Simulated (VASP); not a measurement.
## BaHRh: energy above the fitted minimum against volume, fitted and tested on a withheld row

System: BaHRh, 1 Ba, 1 H and 1 Rh in the cell, space group P2/m. From the study “BaHRh with RPBE: from relaxation to properties”.

Method: Birch-Murnaghan fit, RPBE; plane waves and PAW; invented cell (VASP 6.6.1). Spin-orbit coupling is left out, and with elements this heavy it would split and shift bands near the edges, and it can change the kind of a small gap. All values are for a static lattice at zero temperature.

Computed values, one withheld:

```tsv
volume (Å³/atom)	energy above the fitted minimum (eV/atom)
19.028	0.01744
19.432	0.00854
19.837	0.00297
20.242	0.00033
20.647	0.00029
21.052	0.00266
21.457	?
```

Q: Fit the rows given and predict the energy above the fitted minimum at volume = 21.457 Å³/atom.

**Law.** Energy against volume follows the Birch–Murnaghan form, which is a polynomial in the Eulerian strain: third order, a cubic in t = (V/20.242)^(−2/3) − 1. In symbols, E = c0 + c1 t + c2 t² + c3 t³, with energy above the fitted minimum in eV/atom.

**Fit.** Least squares on 6 rows gives c0 = 3.1706e-4, c1 = 0.0956212, c2 = 7.27725 and c3 = 2.65949.

```tsv
volume (Å³/atom)	t	computed	fit	computed − fit
19.028	0.042094	0.01744	0.017435	0.000005
19.432	0.0276	0.00854	0.008555	-0.000015
19.837	0.013565	0.00297	0.002960	0.000010
20.242	0	0.00033	0.000317	0.000013
20.647	-0.01312	0.00029	0.000309	-0.000019
21.052	-0.025818	0.00266	0.002653	0.000007
```

The slope vanishes at t = -0.006594, so the minimum lies at V = 20.242 × (1 + t)^(−3/2) = 20.44 Å³/atom. There B = V d²E/dV² = (4/9)(1 + t)² (d²E/dt²) / V = 49.7 GPa.

**Prediction.** At volume = 21.457 Å³/atom, t = -0.038115, so the law predicts 0.007097 eV/atom. The computed value is 0.00710 eV/atom, within one unit of its last digit of the prediction. The row lies beyond the fitted rows, so this is an extrapolation. The miss is of the size of the rounding of the printed values.

Measured cost of this study's runs, whether or not they are used above (VASP, RPBE, BaHRh, 3 atoms, cutoff 400 eV), all on 1 MPI rank of Intel Xeon 6975P-C (Granite Rapids), shared host:

| run | k-mesh | runs | wall time |
| --- | --- | --- | --- |
| cell relaxation | 5×7×6 | 1 | 9.3 min |
| cell relaxation | 6×6×6 | 1 | 2.4 min |
| SCF | 6×6×6 | 6 | 26 to 35 s each |
| SCF and bands | 6×6×6 | 1 | 81 s |
| SCF and DOS | 9×8×8 | 1 | 84 s |

[Lines on the potential files, build, host, timing and source positions are cut from VASP's logs without a mark.]

[Logs are printed without paths, hosts, clocks, repeated set-up lines and the standing remarks that a program may print on its own settings, such as how far it seeks lower states.]

[Hosts, paths, dates, database ids (printed as entryN), source tags and the programs' standing remarks are cut or masked in the printed files.]

[A measured line is paired with the nearest computed mode of its activity, which favours agreement.]

[In band tables of VASP the shares of atoms and orbitals are scaled to a sum of 1 inside the atoms' spheres.]
